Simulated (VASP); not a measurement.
## Yb2P2RuPt: phonons from a supercell

Wanted: whether Yb2P2RuPt is dynamically stable, and its vibrational spectrum. The cell is invented: it takes the structure of a Materials Project entry for YbPPt (space group 187 there), with some of its atoms replaced by other elements, volume scaled by an estimate. It may not be a known or stable phase.

Method: PBE, 4f electrons in the core; plane waves and PAW (Pt, Yb_2, Ru, P); invented cell, in VASP 6.6.1.

## (1) The structure

Symmetry: P-6m2, No. 187, hexagonal system. The conventional cell has a = 4.047 Å, b = 4.047 Å, c = 8.132 Å, α = 90.00°, β = 90.00°, γ = 120.00°. Nearest to Pt lie 3 P at 2.34 Å and 6 Yb at 3.10 Å. Nearest to Yb lie 6 P at 3.10 Å and 3 Pt at 3.10 Å and 3 Ru at 3.10 Å. Nearest to Ru lie 3 P at 2.34 Å and 6 Yb at 3.10 Å. Nearest to P lie 3 Ru at 2.34 Å and 6 Yb at 3.10 Å. Nearest to P lie 3 Pt at 2.34 Å and 6 Yb at 3.10 Å. It derives from YbPPt. it takes the structure of a Materials Project entry for YbPPt (space group 187 there), with some of its atoms replaced by other elements, volume scaled by an estimate. Farther neighbours are not listed.

As a file:

```xyz
6
Lattice="4.0471 0.0000 0.0000 -2.0236 3.5049 0.0000 0.0000 0.0000 8.1324" Properties=species:S:1:pos:R:3 pbc="T T T"
Pt    0.0000    2.3366    0.0000
Yb    0.0000    0.0000    2.0331
Yb    0.0000    0.0000    6.0993
Ru    0.0000    2.3366    4.0662
P     2.0236    1.1683    4.0662
P     2.0236    1.1683    0.0000
```

## (2) Relax the host

Cell and atoms are relaxed first, so that later runs start from this functional's own cell.

INCAR reads:

```
SYSTEM = Yb2P2RuPt
PREC = Accurate
ENCUT = 350
EDIFF = 1E-06
NELM = 120
ISMEAR = 0
SIGMA = 0.05
LREAL = .FALSE.
ALGO = Normal
GGA = PE
NBANDS = 28
LORBIT = 11
LWAVE = .FALSE.
LCHARG = .FALSE.
KPAR = 4
IBRION = 2
NSW = 40
ISIF = 3
EDIFFG = -0.02
POTIM = 0.4
```

POSCAR reads:

```
Yb2P2RuPt
1.0
    4.0471030000      0.0000000000      0.0000000000
   -2.0235520000      3.5048940000      0.0000000000
    0.0000000000      0.0000000000      8.1323990000
Pt Yb Ru P
1 2 1 2
Direct
    0.3333333300      0.6666666700      0.0000000000
    0.0000000000      0.0000000000      0.2500000000
    0.0000000000      0.0000000000      0.7500000000
    0.3333333300      0.6666666700      0.5000000000
    0.6666666700      0.3333333300      0.5000000000
    0.6666666700      0.3333333300      0.0000000000
```

KPOINTS reads:

```
Automatic mesh
0
Gamma
5 5 3
0 0 0
```

PAW data sets: Pt, Yb_2, Ru and P (PBE family, release 64).

The run is started by

```bash
$ mpirun -np 4 vasp_std
```

Output:

```text
[banner, memory and clock lines left out]
running    4 mpi-ranks, on    1 nodes
 distrk:  each k-point on    1 cores,    4 groups
 distr:  one band on    1 cores,    1 groups

 POSCAR found type information on POSCAR PtYbRuP
 POSCAR found :  4 types and       6 ions
 LDA part: xc-table for (Slater+PW92), standard interpolation
 POSCAR, INCAR and KPOINTS ok, starting setup
 FFT: planning ... GRIDC
 FFT: planning ... GRID_SOFT
 FFT: planning ... GRID
 WAVECAR not read
 entering main loop
       N       E                     dE             d eps       ncg     rms          rms(c)
DAV:   1     0.205658243132E+03    0.20566E+03   -0.15464E+04   560   0.110E+03
DAV:   2    -0.238188242109E+02   -0.22948E+03   -0.22130E+03   636   0.292E+02
DAV:   3    -0.358148928861E+02   -0.11996E+02   -0.11658E+02   700   0.569E+01
DAV:   4    -0.360474086158E+02   -0.23252E+00   -0.23211E+00   664   0.788E+00
DAV:   5    -0.360520338199E+02   -0.46252E-02   -0.46240E-02   664   0.120E+00    0.287E+01
DAV:   6    -0.352371420063E+02    0.81489E+00   -0.92562E+00   660   0.168E+01    0.142E+01
DAV:   7    -0.351942008712E+02    0.42941E-01   -0.46292E+00   652   0.133E+01    0.870E+00
DAV:   8    -0.351695606114E+02    0.24640E-01   -0.47666E+00   704   0.108E+01    0.441E+00
DAV:   9    -0.349076977696E+02    0.26186E+00   -0.92832E-01   640   0.548E+00    0.828E-01
DAV:  10    -0.349050942980E+02    0.26035E-02   -0.52250E-02   684   0.109E+00    0.647E-01
DAV:  11    -0.349038356767E+02    0.12586E-02   -0.80667E-03   620   0.449E-01    0.215E-01
DAV:  12    -0.349038082932E+02    0.27383E-04   -0.57842E-04   648   0.127E-01    0.917E-02
DAV:  13    -0.349038127356E+02   -0.44424E-05   -0.70995E-05   656   0.504E-02    0.249E-02
DAV:  14    -0.349038122761E+02    0.45954E-06   -0.99164E-06   648   0.162E-02
   1 F= -.34903812E+02 E0= -.34900418E+02  d E =-.349038E+02
 curvature:   0.00 expect dE= 0.000E+00 dE for cont linesearch  0.000E+00
 trial: gam= 0.00000 g(F)=  0.792E-02 g(S)=  0.232E-01 ort = 0.000E+00 (trialstep = 0.100E+01)
 search vector abs. value=  0.312E-01
 bond charge predicted
       N       E                     dE             d eps       ncg     rms          rms(c)
DAV:   1    -0.349538360254E+02   -0.50023E-01   -0.20689E+00   572   0.867E+00    0.140E+00
DAV:   2    -0.349317947230E+02    0.22041E-01   -0.10263E-01   644   0.224E+00    0.676E-01
DAV:   3    -0.349318014841E+02   -0.67611E-05   -0.52003E-02   668   0.119E+00    0.711E-01
DAV:   4    -0.349238161486E+02    0.79853E-02   -0.36344E-02   652   0.972E-01    0.404E-01
DAV:   5    -0.349214623974E+02    0.23538E-02   -0.84678E-03   632   0.520E-01    0.114E-01
DAV:   6    -0.349214144303E+02    0.47967E-04   -0.48446E-04   628   0.119E-01    0.555E-02
DAV:   7    -0.349214053410E+02    0.90893E-05   -0.53021E-05   644   0.402E-02    0.221E-02
DAV:   8    -0.349214058191E+02   -0.47805E-06   -0.54346E-06   640   0.135E-02
   2 F= -.34921406E+02 E0= -.34917456E+02  d E =-.175935E-01
[... from here on, the cycles between the ionic steps are left out ...]
   3 F= -.34921651E+02 E0= -.34917543E+02  d E =-.178383E-01
   4 F= -.34936196E+02 E0= -.34931190E+02  d E =-.145458E-01
   5 F= -.34942828E+02 E0= -.34936988E+02  d E =-.211774E-01
   6 F= -.34942864E+02 E0= -.34937066E+02  d E =-.212134E-01
   7 F= -.34944829E+02 E0= -.34939215E+02  d E =-.196482E-02
   8 F= -.34945523E+02 E0= -.34940126E+02  d E =-.265912E-02
   9 F= -.34946126E+02 E0= -.34941246E+02  d E =-.603388E-03
 trial-energy change:   -0.000603  1 .order   -0.000626   -0.002182    0.000931
 step:   0.9368(harm=  0.9492)  dis= 0.00590  next Energy=   -34.946271 (dE=-0.747E-03)
 bond charge predicted
       N       E                     dE             d eps       ncg     rms          rms(c)
DAV:   1    -0.349466756906E+02   -0.54884E-03   -0.36602E-02   568   0.111E+00    0.172E-01
DAV:   2    -0.349472981082E+02   -0.62242E-03   -0.55595E-03   668   0.439E-01    0.233E-01
DAV:   3    -0.349463475874E+02    0.95052E-03   -0.34790E-03   652   0.307E-01    0.563E-02
DAV:   4    -0.349462928189E+02    0.54769E-04   -0.33403E-04   640   0.988E-02    0.382E-02
DAV:   5    -0.349462716900E+02    0.21129E-04   -0.74623E-05   656   0.491E-02    0.139E-02
DAV:   6    -0.349462707194E+02    0.97055E-06   -0.76720E-06   624   0.151E-02
  10 F= -.34946271E+02 E0= -.34941233E+02  d E =-.747620E-03
 curvature:  -0.92 expect dE=-0.827E-04 dE for cont linesearch -0.866E-07
 trial: gam= 0.11757 g(F)=  0.800E-06 g(S)=  0.889E-04 ort = 0.172E-04 (trialstep = 0.127E+01)
 search vector abs. value=  0.137E-03
 reached required accuracy - stopping structural energy minimisation
```

It took 69 s on 4 MPI ranks of Intel Xeon 6975P-C (Granite Rapids), shared host; peak memory 0.87 GiB.

The logs omit lines about the potential files and the build; timing stands in the text.

From OUTCAR (step 2):

```text
ion  position               nearest neighbor table
   1  0.333  0.667  0.000-   6 2.34   6 2.34   6 2.34   3 3.10   2 3.10   3 3.10   2 3.10   2 3.10
                             3 3.10
   2  0.000  0.000  0.250-   5 3.10   6 3.10   1 3.10   4 3.10   5 3.10   6 3.10   1 3.10   4 3.10
                             1 3.10   4 3.10   5 3.10   6 3.10   3 4.07   3 4.07
   3  0.000  0.000  0.750-   5 3.10   6 3.10   1 3.10   4 3.10   5 3.10   6 3.10   1 3.10   4 3.10
                             1 3.10   4 3.10   5 3.10   6 3.10   2 4.07   2 4.07
   4  0.333  0.667  0.500-   5 2.34   5 2.34   5 2.34   3 3.10   2 3.10   3 3.10   2 3.10   2 3.10
                             3 3.10
   5  0.667  0.333  0.500-   4 2.34   4 2.34   4 2.34   2 3.10   3 3.10   2 3.10   3 3.10   2 3.10
                             3 3.10
   6  0.667  0.333  0.000-   1 2.34   1 2.34   1 2.34   2 3.10   3 3.10   2 3.10   3 3.10   3 3.10
                             2 3.10

  LATTYP: Found a hexagonal cell.
 ALAT       =     4.0471030000
 C/A-ratio  =     2.0094371208

 Subroutine GETGRP returns: Found 12 space group operations
 (whereof 12 operations were pure point group operations)

The static configuration has the point symmetry D_3h.

 Found     10 irreducible k-points:

   k-points           NKPTS =     10   k-points in BZ     NKDIM =     10   number of bands    NBANDS=     28

   dimension x,y,z NGX =    28 NGY =   28 NGZ =   50
   dimension x,y,z NGXF=    56 NGYF=   56 NGZF=  100

   ENCUT  =  350.0 eV  25.72 Ry    5.07 a.u.   6.17  6.17 12.41*2*pi/ulx,y,z

   NELECT =      44.0000    total number of electrons

 k-points in reciprocal lattice and weights: Automatic mesh
   0.00000000  0.00000000  0.00000000       0.013
   0.20000000  0.00000000  0.00000000       0.080
   0.40000000  0.00000000  0.00000000       0.080
   0.20000000  0.20000000  0.00000000       0.080
   0.40000000  0.20000000  0.00000000       0.080
   0.00000000  0.00000000  0.33333333       0.027
   0.20000000  0.00000000  0.33333333       0.160
   0.40000000  0.00000000  0.33333333       0.160
   0.20000000  0.20000000  0.33333333       0.160
   0.40000000  0.20000000  0.33333333       0.160

 average (electrostatic) potential at core
       1 -68.2030       2 -23.7563       3 -23.7563       4 -62.0004       5 -83.1642
       6 -82.7586

 E-fermi :   5.7984

 k-point     1 :       0.0000    0.0000    0.0000
  band No.  band energies     occupation
    ...
     16       2.6674      2.00000
     17       4.0989      2.00000
     18       4.3215      2.00000
     19       4.3215      2.00000
     20       4.5765      2.00000
     21       7.1826      0.00000
     22       7.6856      0.00000
     23       7.6856      0.00000
     24       9.0767      0.00000
     25       9.0767      0.00000
    ...

 k-point     2 :       0.2000    0.0000    0.0000
  band No.  band energies     occupation
    ...
     17       3.9502      2.00000
     18       4.2469      2.00000
     19       4.6213      2.00000
     20       5.1331      2.00000
     21       5.3459      2.00000
     22       6.6357      0.00000
     23       6.7102      0.00000
     24       7.5363      0.00000
     25       8.1366      0.00000
     26       8.1517      0.00000
    ...

 k-point     3 :       0.4000    0.0000    0.0000
  band No.  band energies     occupation
    ...
     18       4.1502      2.00000
     19       4.2890      2.00000
     20       4.8131      2.00000
     21       4.8729      2.00000
     22       5.0325      2.00000
     23       5.8938      0.00697
     24       6.0795      0.00000
     25       6.8393      0.00000
     26       8.0835      0.00000
     27      10.3359      0.00000
    ...

  Total       -0.0365598     -0.0365598     -0.1055462      0.0000000      0.0000000      0.0000000
  in kB       -0.5021002     -0.5021002     -1.4495375      0.0000001      0.0000000      0.0000000
  external PRESSURE =      -0.8179126 kB  Pullay stress =       0.0000000 kB

  energy-cutoff  :      350.00
  volume of cell :      116.66
      direct lattice vectors                 reciprocal lattice vectors
     4.015603870  0.000000005 -0.000000000     0.249028548  0.143776735 -0.000000000
    -2.007802427  3.477614951 -0.000000000    -0.000000000  0.287553399 -0.000000000
     0.000000000  0.000000000  8.353941916     0.000000000  0.000000000  0.119703969

 POSITION                                       TOTAL-FORCE (eV/Angst)
 -----------------------------------------------------------------------------------
     -0.00000      2.31841     -0.00000         0.000000     -0.000000     -0.000000
      0.00000      0.00000      2.01216        -0.000000     -0.000000     -0.003220
      0.00000      0.00000      6.34179         0.000000      0.000000      0.003220
     -0.00000      2.31841      4.17697        -0.000000      0.000000     -0.000000
      2.00780      1.15920      4.17697        -0.000000      0.000000     -0.000000
      2.00780      1.15920     -0.00000         0.000000     -0.000000      0.000000
 -----------------------------------------------------------------------------------
    total drift:                                0.000006     -0.000001     -0.000000

  FREE ENERGIE OF THE ION-ELECTRON SYSTEM (eV)
  ---------------------------------------------------
  free  energy   TOTEN  =       -34.9462707194 eV

  energy  without entropy=      -34.9361948456  energy(sigma->0) =      -34.94123278

 reached required accuracy - stopping structural energy minimisation

 total charge
# of ion       s       p       d       tot
------------------------------------------
    1        0.797   0.663   8.219   9.679
    2        0.309   6.541   0.611   7.461
    3        0.309   6.541   0.611   7.461
    4        0.606   0.518   6.899   8.023
    5        1.023   1.444   0.000   2.467
    6        1.010   1.469   0.000   2.479
--------------------------------------------------
tot          4.054  17.175  16.340  37.570

[... 3 further parts left out ...]
```

The data set Yb_2 holds the 4f electrons frozen in the core, so no f bands or f moments appear. The k-mesh is coarse for a metal. The run keeps the 12 symmetry operations of its start, so it cannot find a distortion of lower symmetry.

The steps of the relaxation:

```csv
step,energy less that of the first step (eV),largest force (eV/Å),pressure (GPa),volume (Å³)
1,0.0000,0.3204,-0.65,115.36
2,-0.0176,0.2610,1.03,114.30
3,-0.0178,0.2545,1.28,114.16
4,-0.0324,0.1893,0.57,115.33
5,-0.0390,0.1127,-0.35,117.00
6,-0.0391,0.1196,-0.28,116.88
7,-0.0410,0.0735,0.00,116.63
8,-0.0417,0.0303,0.27,116.39
9,-0.0423,0.0103,-0.23,116.78
10,-0.0425,0.0032,-0.08,116.66
```

```
conventional cell, symmetrised  before  after  change
                         a (Å)   4.047  4.016  -0.8 %
                         b (Å)   4.047  4.016  -0.8 %
                         c (Å)   8.132  8.354  +2.7 %
              volume (Å³/atom)   19.23  19.44  +1.1 %
```

The atoms that moved most (Å, as changes of fractional coordinates times the final cell):

```
atom     dx     dy      dz  length
 Yb2  0.000  0.000  -0.076   0.076
 Yb3  0.000  0.000   0.076   0.076
```

Final coordinates:

```xyz
6
Lattice="4.0156 0.0000 0.0000 -2.0078 3.4776 0.0000 0.0000 0.0000 8.3539" Properties=species:S:1:pos:R:3 pbc="T T T"
Pt    0.0000    2.3184    0.0000
Yb    0.0000    0.0000    2.0122
Yb    0.0000    0.0000    6.3418
Ru    0.0000    2.3184    4.1770
P     2.0078    1.1592    4.1770
P     2.0078    1.1592    0.0000
```

This step gave:

```
electronic cycles       : 84
electrons               : 44
free energy (TOTEN)     : -34.95 eV
energy at zero smearing : -34.94 eV
Fermi energy            : 5.798 eV
pressure                : -0.08179 GPa
metallic                : yes
```

The run ended after 10 ionic steps, 0.042 eV below its first step, once forces and stress met EDIFFG = -0.02.

[end of part 1 of 3]

[Lines on the potential files, build, host, timing and source positions are cut from VASP's logs without a mark.]

[Logs are printed without paths, hosts, clocks, repeated set-up lines and the standing remarks that a program may print on its own settings, such as how far it seeks lower states.]

[Hosts, paths, dates, database ids (printed as entryN), source tags and the programs' standing remarks are cut or masked in the printed files.]

[Runs that stopped without an error message from VASP are left out.]
